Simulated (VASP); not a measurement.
# NdAl (Pm-3m) in VASP: further runs

One crystal, NdAl, is run at these levels: LDA; tasks: single point.

Program: VASP 6.6.1. These are calculated values, not measurements. Logs are shortened: lines on timing, memory, paths and dates and some standing lists are left out, and cuts for length are marked.

## 1. The crystal as given

It takes space group Pm-3m (No. 221, cubic). Conventional cell: a = 3.730 Å, b = 3.730 Å, c = 3.730 Å, α = 90.00°, β = 90.00°, γ = 90.00°. Around Nd (site symmetry m-3m) lie 8 Al at 3.23 Å. Al (site symmetry m-3m) is surrounded by 8 Nd at 3.23 Å.

## 2. Single point, LDA, collinear spin, ferromagnetic start

Input file INCAR:

```
PREC = Accurate
ENCUT = 450
EDIFF = 1E-6
ISMEAR = 0
SIGMA = 0.1
LREAL = False
LASPH = True
NELM = 100
ALGO = Normal
ISIF = 2
LWAVE = False
LCHARG = False
ISPIN = 2
MAGMOM = 3 0
LORBIT = 11
LMAXMIX = 6
GGA = CA
ADDGRID = False
```

Input file KPOINTS:

```
Automatic mesh
0
Gamma
  6 6 6
```

Input file POSCAR:

```
NdAl
1.0
    3.7300000000      0.0000000000      0.0000000000
    0.0000000000      3.7300000000      0.0000000000
    0.0000000000      0.0000000000      3.7300000000
Nd Al
1 1
Direct
    0.5284970000      0.4949570000      0.5208410000
   -0.0032460000      0.0040250000      0.0196840000
```

Potentials or basis: VASP PAW PBE potentials, release 64 (Nd, Al).

Launch:

```sh
$ cat potpaw_PBE.64/Nd/POTCAR potpaw_PBE.64/Al/POTCAR > POTCAR
$ mpirun -np 1 vasp_std > vasp.out
```

OUTCAR:

```text
PREC = Accurate
   ENCUT = 450
   EDIFF = 1E-6
   ISMEAR = 0
   LREAL = False
   LASPH = True
   NELM = 100
   ISIF = 2
   ISPIN = 2
   LORBIT = 11
   GGA = CA

 Found    112 irreducible k-points:

 Following reciprocal coordinates:
            Coordinates               Weight
  0.000000  0.000000  0.000000      1.000000
  0.166667  0.000000  0.000000      2.000000
  0.000000  0.166667  0.000000      2.000000
  0.000000  0.000000  0.166667      2.000000
  0.333333  0.000000  0.000000      2.000000
  0.000000  0.333333  0.000000      2.000000
   k-points           NKPTS =    112   k-points in BZ     NKDIM =    112   number of bands    NBANDS=     14
   number of dos      NEDOS =    301   number of ions     NIONS =      2
   total plane-waves  NPLWV =  21952
   dimension x,y,z NGX =    28 NGY =   28 NGZ =   28
   dimension x,y,z NGXF=    56 NGYF=   56 NGZF=   56
   ions per type =               1   1
   NGX,Y,Z   is equivalent  to a cutoff of  12.48, 12.48, 12.48 a.u.
   NGXF,Y,Z  is equivalent  to a cutoff of  24.96, 24.96, 24.96 a.u.
 SYSTEM =  unknown system
   PREC   = accura    normal or accurate (medium, high low for compatibility)
   ISTART =      0    job   : 0-new  1-cont  2-samecut
   ICHARG =      2    charge: 1-file 2-atom 10-const
   ISPIN  =      2    spin polarized calculation?
   LNONCOLLINEAR =      F non collinear calculations
   LSORBIT =      F    spin-orbit coupling
   LASPH  =      T    aspherical Exc in radial PAW
   ENCUT  =  450.0 eV  33.07 Ry    5.75 a.u.   6.45  6.45  6.45*2*pi/ulx,y,z
   NELM   =    100;   NELMIN=  2; NELMDL= -5     # of ELM steps
   EDIFF  = 0.1E-05   stopping-criterion for ELM
   LREAL  =      F    real-space projection
   EDIFFG = 0.1E-04   stopping-criterion for IOM
   NSW    =      0    number of steps for IOM
   IBRION =     -1    ionic relax: 0-MD 1-quasi-New 2-CG
   NFREE  =      0    steps in history (QN), initial steepest desc. (CG)
   ISIF   =      2    stress and relaxation
   ISYM   =      2    0-nonsym 1-usesym 2-fastsym
   POTIM  = 0.5000    time-step for ionic-motion
   TEBEG  =    0.0;   TEEND  =   0.0 temperature during run
   PSTRESS=    0.0 pullay stress
   NELECT =      17.0000    total number of electrons
   NUPDOWN=      -1.0000    fix difference up-down
   EMIN   =  10.00;   EMAX   =-10.00  energy-range for DOS
   EFERMI =   0.00;   METHOD = LEGACY
   ISMEAR =     0;   SIGMA  =   0.10  broadening in eV -4-tet -1-fermi 0-gaus
   EFERMI_NEDOS =   21; number of points for ismear=-14 and -15
   IALGO  =     38    algorithm
   IMIX   =      4    mixing-type and parameters
     AMIX     =   0.40;   BMIX     =  1.00
     AMIX_MAG =   1.60;   BMIX_MAG =  1.00
  volume/ion in A,a.u.               =      25.95       175.10
  Fermi-wavevector in a.u.,A,eV,Ry     =   1.128537  2.132625 17.328309  1.273595
  Thomas-Fermi vector in A             =   2.265227
   LORBIT       =     11    0 simple, 1 ext, 2 COOP (PROOUT), +10 PAW based schemes
   GGA     = CA    functional components
   LHFCALC =     F    Hartree Fock is set to
   AEXX    =    0.0000 exact exchange contribution
   IVDW    =     0    specifies the selected vdW correction
   LEPSILON=     F    determine dielectric tensor
[... 28 lines left out ...]

 k-point     1 :       0.0000    0.0000    0.0000
  band No.  band energies     occupation
      1     -31.9314      1.00000
      2     -13.0225      1.00000
      3     -13.0213      1.00000
      4     -13.0197      1.00000
      5      -1.7578      1.00000
      6       4.4068      1.00000
      7       4.4196      1.00000
      8       4.8667      0.93412
      9       4.8674      0.93299
     10       4.8723      0.92353
     11       4.9078      0.82290
     12       5.1379      0.00998
     13       5.1385      0.00976
     14       5.1408      0.00891
[... 71 lines left out ...]
      1     -31.9026      1.00000
      2     -13.4747      1.00000
      3     -12.9780      1.00000
      4     -12.9776      1.00000
      5      -0.3062      1.00000
      6       3.0746      1.00000
      7       4.8386      0.97158
      8       4.8640      0.93902
      9       4.8646      0.93792
     10       4.9543      0.60581
     11       4.9574      0.58909
     12       5.1897      0.00111
     13       5.1913      0.00103
     14       5.2659      0.00002

 [... further k-points ...]

 spin component 2

 k-point     1 :       0.0000    0.0000    0.0000
  band No.  band energies     occupation
      1     -30.5439      1.00000
      2     -11.9354      1.00000
      3     -11.9339      1.00000
      4     -11.9327      1.00000
      5      -1.5977      1.00000
      6       4.8046      0.99149
      7       4.8203      0.98478
      8       6.7978      0.00000
      9       6.7980      0.00000
     10       6.8004      0.00000
     11       6.8288      0.00000
     12       6.8296      0.00000
     13       6.8405      0.00000
     14       7.3646      0.00000
[... 71 lines left out ...]
      1     -30.5115      1.00000
      2     -12.4423      1.00000
      3     -11.8850      1.00000
      4     -11.8845      1.00000
      5      -0.1228      1.00000
      6       3.3395      1.00000
      7       5.4918      0.00000
      8       6.4326      0.00000
      9       6.4684      0.00000
     10       6.6373      0.00000
     11       6.8478      0.00000
     12       6.8489      0.00000
     13       6.9304      0.00000
     14       7.2956      0.00000

 [... further k-points ...]
[... 5 lines left out ...]
  --------------------------------------------------------------------------------------
  -------------------------------------------------------------------------------------
  Total       -1.6488660     -1.6248775     -1.6227112     -0.0343258     -0.0016079      0.0043112
  in kB      -50.9060572    -50.1654493    -50.0985686     -1.0597518     -0.0496423      0.1330998
  external PRESSURE =     -50.3900250 kB  Pullay stress =       0.0000000 kB

 VOLUME and BASIS-vectors are now :
 -----------------------------------------------------------------------------
  energy-cutoff  :      450.00
  volume of cell :       51.90
      direct lattice vectors                 reciprocal lattice vectors
     3.730000000  0.000000000  0.000000000     0.268096515  0.000000000  0.000000000
     0.000000000  3.730000000  0.000000000     0.000000000  0.268096515  0.000000000
     0.000000000  0.000000000  3.730000000     0.000000000  0.000000000  0.268096515

 POSITION                                       TOTAL-FORCE (eV/Angst)
 -----------------------------------------------------------------------------------
      1.97129      1.84619      1.94274        -0.348174      0.101463     -0.013007
      3.71789      0.01501      0.07342         0.348174     -0.101463      0.013007
 -----------------------------------------------------------------------------------
    total drift:                                0.000448      0.000468     -0.000138

  FREE ENERGIE OF THE ION-ELECTRON SYSTEM (eV)
  ---------------------------------------------------
  free  energy   TOTEN  =       -11.5427220812 eV

  energy  without entropy=      -11.4801294809  energy(sigma->0) =      -11.51142578

 total charge

# of ion       s       p       d       f       tot
--------------------------------------------------
    1        1.987   5.371   0.534   3.255  11.147
    2        0.466   0.318   0.000   0.000   0.785
--------------------------------------------------
tot          2.453   5.689   0.534   3.255  11.931

 magnetization (x)

# of ion       s       p       d       f       tot
--------------------------------------------------
    1       -0.002  -0.108   0.061   3.160   3.111
    2       -0.007   0.002   0.000   0.000  -0.005
--------------------------------------------------
tot         -0.009  -0.106   0.061   3.160   3.106
```

OSZICAR:

```text
N       E                     dE             d eps       ncg     rms          rms(c)
DAV:   1     0.129229899622E+03    0.12923E+03   -0.56177E+03  6584   0.222E+03
DAV:   2     0.288394107722E+01   -0.12635E+03   -0.12251E+03  9686   0.335E+02
DAV:   3    -0.112970611950E+02   -0.14181E+02   -0.13874E+02 10158   0.166E+02
[... 18 lines left out ...]
DAV:  22    -0.115427228844E+02    0.22964E-04   -0.12192E-04 12270   0.176E-01    0.762E-02
DAV:  23    -0.115427200361E+02    0.28482E-05   -0.49799E-05 10440   0.669E-02    0.468E-02
DAV:  24    -0.115427212390E+02   -0.12028E-05   -0.14166E-05  5350   0.354E-02    0.456E-02
DAV:  25    -0.115427224571E+02   -0.12181E-05   -0.78087E-06  5100   0.327E-02    0.400E-02
DAV:  26    -0.115427220812E+02    0.37588E-06   -0.40734E-06  7688   0.338E-02
   1 F= -.11542722E+02 E0= -.11511426E+02  d E =-.625926E-01  mag=     3.5050
```

Run time: 4.7 min. Hardware: 1 thread of Intel Xeon Platinum 8375C at 2.90GHz (Ice Lake), shared host; peak memory 0.24 GiB.

These settings aren't checked as converged: the numbers below hold their error.

Results:

- Free energy: -11.5427 eV
- Pressure: -5.0 GPa
- Largest force: 0.363 eV/Å
- Band gap on the k mesh: none (metal or under the smearing width)
- Net moment: 3.51 μB per cell
- Site moments: Nd +3.11; Al -0.01 μB
- Valence electrons inside the program's atomic spheres: Nd 11.15; Al 0.79

Caveat: the magnetic or orbital state may not be the lowest; the PAW data sets were made with another functional, which shifts forces and pressure a little; spin-orbit coupling is left out, which moves the levels of the heavy elements; without U or exact exchange the f levels are misplaced, which can shift volumes.

## 3. Single point, LDA, collinear spin, ferromagnetic start

Edit INCAR of step 2 so:

```diff
@@ -4,3 +4,3 @@
 ISMEAR = 0
-SIGMA = 0.1
+SIGMA = 0.05
 LREAL = False
```

KPOINTS is that of step 2.

Input file POSCAR:

```
NdAl
1.0
    3.7300000000      0.0000000000      0.0000000000
    0.0000000000      3.7300000000      0.0000000000
    0.0000000000      0.0000000000      3.7300000000
Nd Al
1 1
Direct
    0.5000000000      0.5000000000      0.5000000000
    0.0000000000      0.0000000000      0.0000000000
```

Potentials or basis: VASP PAW PBE potentials, release 64 (Nd, Al).

Launch:

```sh
$ cat potpaw_PBE.64/Nd/POTCAR potpaw_PBE.64/Al/POTCAR > POTCAR
$ mpirun -np 1 vasp_std > vasp.out
```

OUTCAR:

```text
PREC = Accurate
   ENCUT = 450
   EDIFF = 1E-6
   ISMEAR = 0
   LREAL = False
   LASPH = True
   NELM = 100
   ISIF = 2
   ISPIN = 2
   LORBIT = 11
   GGA = CA

 Found     20 irreducible k-points:

 Following reciprocal coordinates:
            Coordinates               Weight
  0.000000  0.000000  0.000000      1.000000
  0.166667  0.000000  0.000000      6.000000
  0.333333  0.000000  0.000000      6.000000
  0.500000  0.000000  0.000000      3.000000
[... 297 lines left out ...]
  external PRESSURE =     -51.8811947 kB  Pullay stress =       0.0000000 kB

 VOLUME and BASIS-vectors are now :
 -----------------------------------------------------------------------------
  energy-cutoff  :      450.00
  volume of cell :       51.90
      direct lattice vectors                 reciprocal lattice vectors
     3.730000000  0.000000000  0.000000000     0.268096515  0.000000000  0.000000000
     0.000000000  3.730000000  0.000000000     0.000000000  0.268096515  0.000000000
     0.000000000  0.000000000  3.730000000     0.000000000  0.000000000  0.268096515

 POSITION                                       TOTAL-FORCE (eV/Angst)
 -----------------------------------------------------------------------------------
      1.86500      1.86500      1.86500         0.000000      0.000000      0.000000
      0.00000      0.00000      0.00000         0.000000      0.000000      0.000000
 -----------------------------------------------------------------------------------
    total drift:                                0.000000      0.000000      0.000000

  FREE ENERGIE OF THE ION-ELECTRON SYSTEM (eV)
  ---------------------------------------------------
  free  energy   TOTEN  =       -11.5377171899 eV

  energy  without entropy=      -11.5151786178  energy(sigma->0) =      -11.52644790

 total charge

# of ion       s       p       d       f       tot
--------------------------------------------------
    1        1.986   5.373   0.529   3.258  11.146
    2        0.465   0.318   0.000   0.000   0.783
--------------------------------------------------
tot          2.452   5.691   0.529   3.258  11.929

 magnetization (x)

# of ion       s       p       d       f       tot
--------------------------------------------------
    1       -0.002  -0.108   0.066   3.162   3.118
    2       -0.007   0.001   0.000   0.000  -0.006
--------------------------------------------------
tot         -0.009  -0.107   0.066   3.162   3.112
```

stdout:

```text
POSCAR found type information on POSCAR NdAl
 POSCAR found :  2 types and       2 ions
 scaLAPACK will be used
 -----------------------------------------------------------------------------
|                                                                             |
|                                                                             |
|     You enforced a specific xc type in the INCAR file but a different       |
|     I HOPE YOU KNOW WHAT YOU ARE DOING!                                     |
|                                                                             |
 -----------------------------------------------------------------------------

 LDA part: xc-table for (Slater(with rela. corr.)+CA(PZ))
 , standard interpolation
 POSCAR, INCAR and KPOINTS ok, starting setup
 FFT: planning ... GRIDC
 FFT: planning ... GRID_SOFT
 FFT: planning ... GRID
 WAVECAR not read
 entering main loop
```

It took 54 s on 1 thread of Intel Xeon Platinum 8375C at 2.90GHz (Ice Lake), shared host; peak memory 0.16 GiB.

The run converged, but some of its settings lie outside the range that counts as converged, so its numbers aren't taken as properties of the crystal.

Results:

* Free energy: -11.5377 eV
* Pressure: -5.2 GPa
* Band gap on the k mesh: none (metal or under the smearing width)
* Net moment: 3.52 μB per cell
* Site moments: Nd +3.12; Al -0.01 μB
* Valence electrons inside the program's atomic spheres: Nd 11.15; Al 0.78

Caveat: the magnetic or orbital state may not be the lowest; the PAW data sets were made with another functional, which shifts forces and pressure a little; spin-orbit coupling is left out, which moves the levels of the heavy elements; without U or exact exchange the f levels are misplaced, which can shift volumes.

## 4. Single point, LDA, collinear spin, ferromagnetic start

INCAR is that of step 3.

KPOINTS is that of step 3.

Input file POSCAR:

```
NdAl
1.0
    3.7300000000      0.0000000000      0.0000000000
    0.0000000000      3.7300000000      0.0000000000
    0.0000000000      0.0000000000      3.7300000000
Nd Al
1 1
Direct
    0.5284970000      0.4949570000      0.5208410000
   -0.0032460000      0.0040250000      0.0196840000
```

Launch:

```sh
$ cat potpaw_PBE.64/Nd/POTCAR potpaw_PBE.64/Al/POTCAR > POTCAR
$ mpirun -np 1 vasp_std > vasp.out
```

It took 7.1 min on 1 thread of Intel Xeon Platinum 8375C at 2.90GHz (Ice Lake), shared host; peak memory 0.25 GiB.

The run converged, but some of its settings lie outside the range that counts as converged, so its numbers aren't taken as properties of the crystal.

Results:

- Free energy: -11.5154 eV
- Pressure: -5.5 GPa
- Largest force: 0.364 eV/Å
- Band gap on the k mesh: none (metal or under the smearing width)
- Net moment: 3.51 μB per cell
- Site moments: Nd +3.11; Al -0.01 μB
- Valence electrons inside the program's atomic spheres: Nd 11.14; Al 0.79

Caveat: the magnetic or orbital state may not be the lowest; the PAW data sets were made with another functional, which shifts forces and pressure a little; spin-orbit coupling is left out, which moves the levels of the heavy elements; without U or exact exchange the f levels are misplaced, which can shift volumes.

## 5. For comparison

An earlier run on the cell as given: functional PBE; potentials or basis VASP PAW PBE potentials, release 64 (Nd, Al); cutoff 520 eV; k mesh 7 × 7 × 7; occupations fermi-dirac, width 0.05 eV; collinear spin, ferromagnetic start; starting moments [3.0, 0.0] μB.

- Pressure: 0.1 GPa
- Band gap on the k mesh: none (metal or under the smearing width)
- Net moment: 3.82 μB per cell
- Site moments: Nd +3.21; Al +0.01 μB
- Valence electrons inside the program's atomic spheres: Nd 11.20; Al 0.79
